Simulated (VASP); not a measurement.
# Cr3Sb (Fm-3m) in VASP: single point with PBEsol

Aim: the single point of Cr3Sb with PBEsol.

Everything below comes from runs of VASP 6.6.1. Logs are shortened: lines on timing, memory, paths and dates and some standing lists are left out, and cuts for length are marked.

### Step 1. The cell of the first run

Symmetry: Fm-3m, No. 225, cubic system. Conventional cell: a = 6.490 Å, b = 6.490 Å, c = 6.490 Å, α = 90.00°, β = 90.00°, γ = 90.00°. Within 3.7 Å of Cr (site symmetry m-3m) lie 8 Cr at 2.81 Å and 6 Sb at 3.24 Å. Within 3.7 Å of Cr (site symmetry -43m) lie 10 Cr at 2.81 to 3.24 Å and 4 Sb at 2.81 Å. Sb (site symmetry m-3m) has 14 Cr at 2.81 to 3.24 Å within 3.7 Å.

### Step 2. Single point, PBEsol, collinear spin, ferromagnetic start (Cu replaced by Cr, lengths x 1.024, strained)

INCAR reads:

```
SYSTEM = Cr3Sb
PREC = Accurate
ENCUT = 520
EDIFF = 1E-6
ISMEAR = 0
SIGMA = 0.1
LREAL = .False.
LASPH = .True.
NELM = 150
ALGO = Normal
ISIF = 2
LWAVE = .False.
LCHARG = .True.
ISPIN = 2
MAGMOM = 0.39 1.76 1.76 0
LORBIT = 11
LMAXMIX = 4
GGA = PS
LELF = .True.
LVHAR = .True.
NBANDS = 32
```

KPOINTS reads:

```
Automatic mesh
0
Gamma
  12 12 12
  0 0 0
```

POSCAR reads:

```
Cr3Sb
1.0
    0.0000000000      3.2447662344      3.2447662344
    3.2447662344      0.0000000000      3.2447662344
    3.2447662344      3.2447662344      0.0000000000
Cr Sb
3 1
Direct
    0.5000000000      0.5000000000      0.5000000000
    0.2500000000      0.2500000000      0.2500000000
    0.7500000000      0.7500000000      0.7500000000
    0.0000000000      0.0000000000      0.0000000000
```

Potentials or basis: VASP PAW PBE potentials, release 64 (Cr_pv, Sb).

Command:

```console
cat potpaw_PBE.64/Cr_pv/POTCAR potpaw_PBE.64/Sb/POTCAR > POTCAR
mpirun -np 1 vasp_std > vasp.out
```

OUTCAR:

```text
SYSTEM = Cr3Sb
   PREC = Accurate
   ENCUT = 520
   EDIFF = 1E-6
   ISMEAR = 0
   LREAL = .False.
   LASPH = .True.
   NELM = 150
   ISIF = 2
   ISPIN = 2
   LORBIT = 11
   GGA = PS

 ion  position               nearest neighbor table
   1  0.500  0.500  0.500-   2 2.81   2 2.81   2 2.81   2 2.81   3 2.81   3 2.81   3 2.81   3 2.81
                             4 3.24   4 3.24   4 3.24   4 3.24   4 3.24   4 3.24
   2  0.250  0.250  0.250-   4 2.81   4 2.81   4 2.81   1 2.81   4 2.81   1 2.81   1 2.81   1 2.81

   3  0.750  0.750  0.750-   1 2.81   1 2.81   1 2.81   1 2.81   4 2.81   4 2.81   4 2.81   4 2.81

   4  0.000  0.000  0.000-   3 2.81   3 2.81   3 2.81   2 2.81   3 2.81   2 2.81   2 2.81   2 2.81
                             1 3.24   1 3.24   1 3.24   1 3.24   1 3.24   1 3.24

  LATTYP: Found a face centered cubic cell.
 ALAT       =     6.4895324688

  Lattice vectors:

 A1 = (   0.0000000000,   3.2447662344,   3.2447662344)
 A2 = (   3.2447662344,   0.0000000000,   3.2447662344)
 A3 = (   3.2447662344,   3.2447662344,   0.0000000000)

Analysis of symmetry for initial positions (statically):
=====================================================================
 Subroutine PRICEL returns:
 Original cell was already a primitive cell.

 Routine SETGRP: Setting up the symmetry group for a
 face centered cubic supercell.

 Subroutine GETGRP returns: Found 48 space group operations
 (whereof 48 operations were pure point group operations)
 out of a pool of 48 trial point group operations.

The static configuration has the point symmetry O_h .

Analysis of symmetry for dynamics (positions and initial velocities):
=====================================================================
 Subroutine PRICEL returns:
 Original cell was already a primitive cell.

 Routine SETGRP: Setting up the symmetry group for a
 face centered cubic supercell.

 Subroutine GETGRP returns: Found 48 space group operations
 (whereof 48 operations were pure point group operations)
 out of a pool of 48 trial point group operations.

The dynamic configuration has the point symmetry O_h .

Analysis of structural, dynamic, and magnetic symmetry:
=====================================================================
 Subroutine PRICEL returns:
 Original cell was already a primitive cell.

 Routine SETGRP: Setting up the symmetry group for a
 face centered cubic supercell.

 Subroutine GETGRP returns: Found 48 space group operations
 (whereof 48 operations were pure point group operations)
 out of a pool of 48 trial point group operations.

The overall configuration has the point symmetry O_h .

 Subroutine INISYM returns: Found 48 space group operations
 (whereof 48 operations are pure point group operations),
 and found     1 'primitive' translations

----------------------------------------------------------------------------------------

                                     Primitive cell

  volume of cell :      68.3251

  direct lattice vectors                    reciprocal lattice vectors
     0.000000000  3.244766234  3.244766234    -0.154094306  0.154094306  0.154094306
     3.244766234  0.000000000  3.244766234     0.154094306 -0.154094306  0.154094306
     3.244766234  3.244766234  0.000000000     0.154094306  0.154094306 -0.154094306

  length of vectors
     4.588792415  4.588792415  4.588792415     0.266899167  0.266899167  0.266899167

  position of ions in fractional coordinates (direct lattice)
     0.500000000  0.500000000  0.500000000
     0.250000000  0.250000000  0.250000000
     0.750000000  0.750000000  0.750000000
     0.000000000  0.000000000  0.000000000

  ion indices of the primitive-cell ions
   primitive index   ion index
                 1           1
                 2           2
                 3           3
                 4           4

----------------------------------------------------------------------------------------

 KPOINTS: Automatic mesh

Automatic generation of k-mesh.
 Grid dimensions read from file:
 generate k-points for:   12   12   12

 Generating k-lattice:

  Cartesian coordinates                     Fractional coordinates (reciprocal lattice)
    -0.012841192  0.012841192  0.012841192     0.083333333  0.000000000  0.000000000
     0.012841192 -0.012841192  0.012841192     0.000000000  0.083333333  0.000000000
     0.012841192  0.012841192 -0.012841192     0.000000000  0.000000000  0.083333333

  Length of vectors
     0.022241597  0.022241597  0.022241597

  Shift w.r.t. Gamma in fractional coordinates (k-lattice)
     0.000000000  0.000000000  0.000000000

 Subroutine IBZKPT returns following result:
 ===========================================

 Found     72 irreducible k-points:

 Following reciprocal coordinates:
            Coordinates               Weight
  0.000000  0.000000  0.000000      1.000000
  0.083333  0.000000  0.000000      8.000000
  0.166667  0.000000  0.000000      8.000000
  0.250000  0.000000  0.000000      8.000000
  0.333333  0.000000  0.000000      8.000000
  0.416667  0.000000  0.000000      8.000000
[... 16 lines left out ...]
  0.500000  0.166667  0.000000     24.000000
 -0.416667  0.166667  0.000000     24.000000
 [... further k-points ...]
   k-points           NKPTS =     72   k-points in BZ     NKDIM =     72   number of bands    NBANDS=     32
   number of dos      NEDOS =    301   number of ions     NIONS =      4
   total plane-waves  NPLWV =  46656
   dimension x,y,z NGX =    36 NGY =   36 NGZ =   36
   dimension x,y,z NGXF=    72 NGYF=   72 NGZF=   72
   ions per type =               3   1
   NGX,Y,Z   is equivalent  to a cutoff of  13.04, 13.04, 13.04 a.u.
   NGXF,Y,Z  is equivalent  to a cutoff of  26.08, 26.08, 26.08 a.u.
 SYSTEM =  Cr3Sb
   PREC   = accura    normal or accurate (medium, high low for compatibility)
   ISTART =      0    job   : 0-new  1-cont  2-samecut
   ICHARG =      2    charge: 1-file 2-atom 10-const
   ISPIN  =      2    spin polarized calculation?
   LNONCOLLINEAR =      F non collinear calculations
   LSORBIT =      F    spin-orbit coupling
   LASPH  =      T    aspherical Exc in radial PAW
   ENCUT  =  520.0 eV  38.22 Ry    6.18 a.u.   8.53  8.53  8.53*2*pi/ulx,y,z
   NELM   =    150;   NELMIN=  2; NELMDL= -5     # of ELM steps
   EDIFF  = 0.1E-05   stopping-criterion for ELM
   LREAL  =      F    real-space projection
   EDIFFG = 0.1E-04   stopping-criterion for IOM
   NSW    =      0    number of steps for IOM
   IBRION =     -1    ionic relax: 0-MD 1-quasi-New 2-CG
   NFREE  =      0    steps in history (QN), initial steepest desc. (CG)
   ISIF   =      2    stress and relaxation
   ISYM   =      2    0-nonsym 1-usesym 2-fastsym
   POTIM  = 0.5000    time-step for ionic-motion
   TEBEG  =    0.0;   TEEND  =   0.0 temperature during run
   PSTRESS=    0.0 pullay stress
   NELECT =      41.0000    total number of electrons
   NUPDOWN=      -1.0000    fix difference up-down
   EMIN   =  10.00;   EMAX   =-10.00  energy-range for DOS
   EFERMI =   0.00;   METHOD = LEGACY
   ISMEAR =     0;   SIGMA  =   0.10  broadening in eV -4-tet -1-fermi 0-gaus
   EFERMI_NEDOS =   21; number of points for ismear=-14 and -15
   IALGO  =     38    algorithm
   IMIX   =      4    mixing-type and parameters
     AMIX     =   0.40;   BMIX     =  1.00
     AMIX_MAG =   1.60;   BMIX_MAG =  1.00
  volume/ion in A,a.u.               =      17.08       115.27
  Fermi-wavevector in a.u.,A,eV,Ry     =   1.380838  2.609405 25.942410  1.906713
  Thomas-Fermi vector in A             =   2.505678
   LORBIT       =     11    0 simple, 1 ext, 2 COOP (PROOUT), +10 PAW based schemes
   GGA     = PS    functional components
   LHFCALC =     F    Hartree Fock is set to
   AEXX    =    0.0000 exact exchange contribution
   IVDW    =     0    specifies the selected vdW correction
   LEPSILON=     F    determine dielectric tensor
   LRPA    =     F    only Hartree local field effects (RPA)
 spin polarized calculation
 Gauss-broadening in eV      SIGMA  =   0.10
  energy-cutoff  :      520.00
  volume of cell :       68.33
 maximum number of plane-waves:      1868
 NGX is ok and might be reduce to    36
   NGX = 17   NGY = 17   NGZ = 17

 number of electron      41.0000029 magnetization       2.3771322

 Free energy of the ion-electron system (eV)
  ---------------------------------------------------
  ext. energy  EPLUGINS =         0.00000000
  ---------------------------------------------------
  free energy    TOTEN  =       -32.10053391 eV

  energy without entropy =      -32.05576668  energy(sigma->0) =      -32.07815030

 E-fermi :   8.4767     XC(G=0): -11.8594

 val. band max:        8.4701052004   @ k =  -0.1667   0.0833   0.0000
 cond. band min:       8.4775806076   @ k =  -0.4167   0.1667   0.0833
 fundamental gap:      0.0074754072
 Fermi energy:         8.4766923456

 spin component 1

 k-point     1 :       0.0000    0.0000    0.0000
  band No.  band energies     occupation
      1     -34.8295      1.00000
      2     -34.8295      1.00000
      3     -34.8295      1.00000
      4     -34.4123      1.00000
      5     -34.4123      1.00000
      6     -34.4123      1.00000
[... 829 lines left out ...]
     31      13.6861      0.00000
     32      15.1720      0.00000

 [... further k-points ...]

 spin component 2

 k-point     1 :       0.0000    0.0000    0.0000
  band No.  band energies     occupation
      1     -33.9530      1.00000
      2     -33.9530      1.00000
      3     -33.9530      1.00000
      4     -33.9299      1.00000
      5     -33.9299      1.00000
      6     -33.9299      1.00000
[... 829 lines left out ...]
     31      14.0146      0.00000
     32      15.5234      0.00000

 [... further k-points ...]

------------------------ aborting loop because EDIFF is reached ----------------------------------------

  FORCE on cell =-STRESS in cart. coord.  units (eV):
  Direction    XX          YY          ZZ          XY          YZ          ZX
  --------------------------------------------------------------------------------------
  -------------------------------------------------------------------------------------
  Total      -12.6858340    -12.6858340    -12.6858340      0.0000000      0.0000000     -0.0000000
  in kB     -297.4742434   -297.4742434   -297.4742434      0.0000000      0.0000000     -0.0000000
  external PRESSURE =    -297.4742434 kB  Pullay stress =       0.0000000 kB

 VOLUME and BASIS-vectors are now :
 -----------------------------------------------------------------------------
  energy-cutoff  :      520.00
  volume of cell :       68.33
      direct lattice vectors                 reciprocal lattice vectors
     0.000000000  3.244766234  3.244766234    -0.154094306  0.154094306  0.154094306
     3.244766234  0.000000000  3.244766234     0.154094306 -0.154094306  0.154094306
     3.244766234  3.244766234  0.000000000     0.154094306  0.154094306 -0.154094306

 POSITION                                       TOTAL-FORCE (eV/Angst)
 -----------------------------------------------------------------------------------
      3.24477      3.24477      3.24477         0.000000     -0.000000      0.000000
      1.62238      1.62238      1.62238         0.000000      0.000000      0.000000
      4.86715      4.86715      4.86715        -0.000000     -0.000000     -0.000000
      0.00000      0.00000      0.00000         0.000000     -0.000000      0.000000
 -----------------------------------------------------------------------------------
    total drift:                                0.000000      0.000000      0.000000

  FREE ENERGIE OF THE ION-ELECTRON SYSTEM (eV)
  ---------------------------------------------------
  free  energy   TOTEN  =       -32.1005339120 eV

  energy  without entropy=      -32.0557666784  energy(sigma->0) =      -32.07815030

 total charge

# of ion       s       p       d       tot
------------------------------------------
    1        0.295   6.196   4.057  10.547
    2        0.257   6.208   4.149  10.614
    3        0.257   6.208   4.149  10.614
    4        1.071   1.233   0.091   2.394
--------------------------------------------------
tot          1.880  19.844  12.445  34.168

 magnetization (x)

# of ion       s       p       d       tot
------------------------------------------
    1        0.006   0.019   1.309   1.333
    2        0.005  -0.001   0.456   0.460
    3        0.005  -0.001   0.456   0.460
    4        0.012  -0.025   0.004  -0.010
--------------------------------------------------
tot          0.026  -0.008   2.225   2.243
```

Wall time 5.2 min (1 thread of Intel Xeon 6975P-C (Granite Rapids), shared host); peak memory 0.41 GiB.

What came out:

- Free energy: -32.1005 eV
- Pressure: -29.7 GPa
- Net moment: 2.38 μB per cell
- Site moments: Cr +1.33, +0.46 (each value once); Sb -0.01 μB
- Valence electrons inside the program's atomic spheres: Cr 10.55, 10.61 (each value once); Sb 2.39

Caveat: the cell differs from its parent crystal (Cu replaced by Cr, lengths x 1.024, strained); the cell stands under tension; the PAW data sets were made with another functional, which shifts forces and pressure a little; spin-orbit coupling is left out, which moves the levels of the heavy elements; the run started ferromagnetic, and an antiferromagnetic order may lie lower in energy.
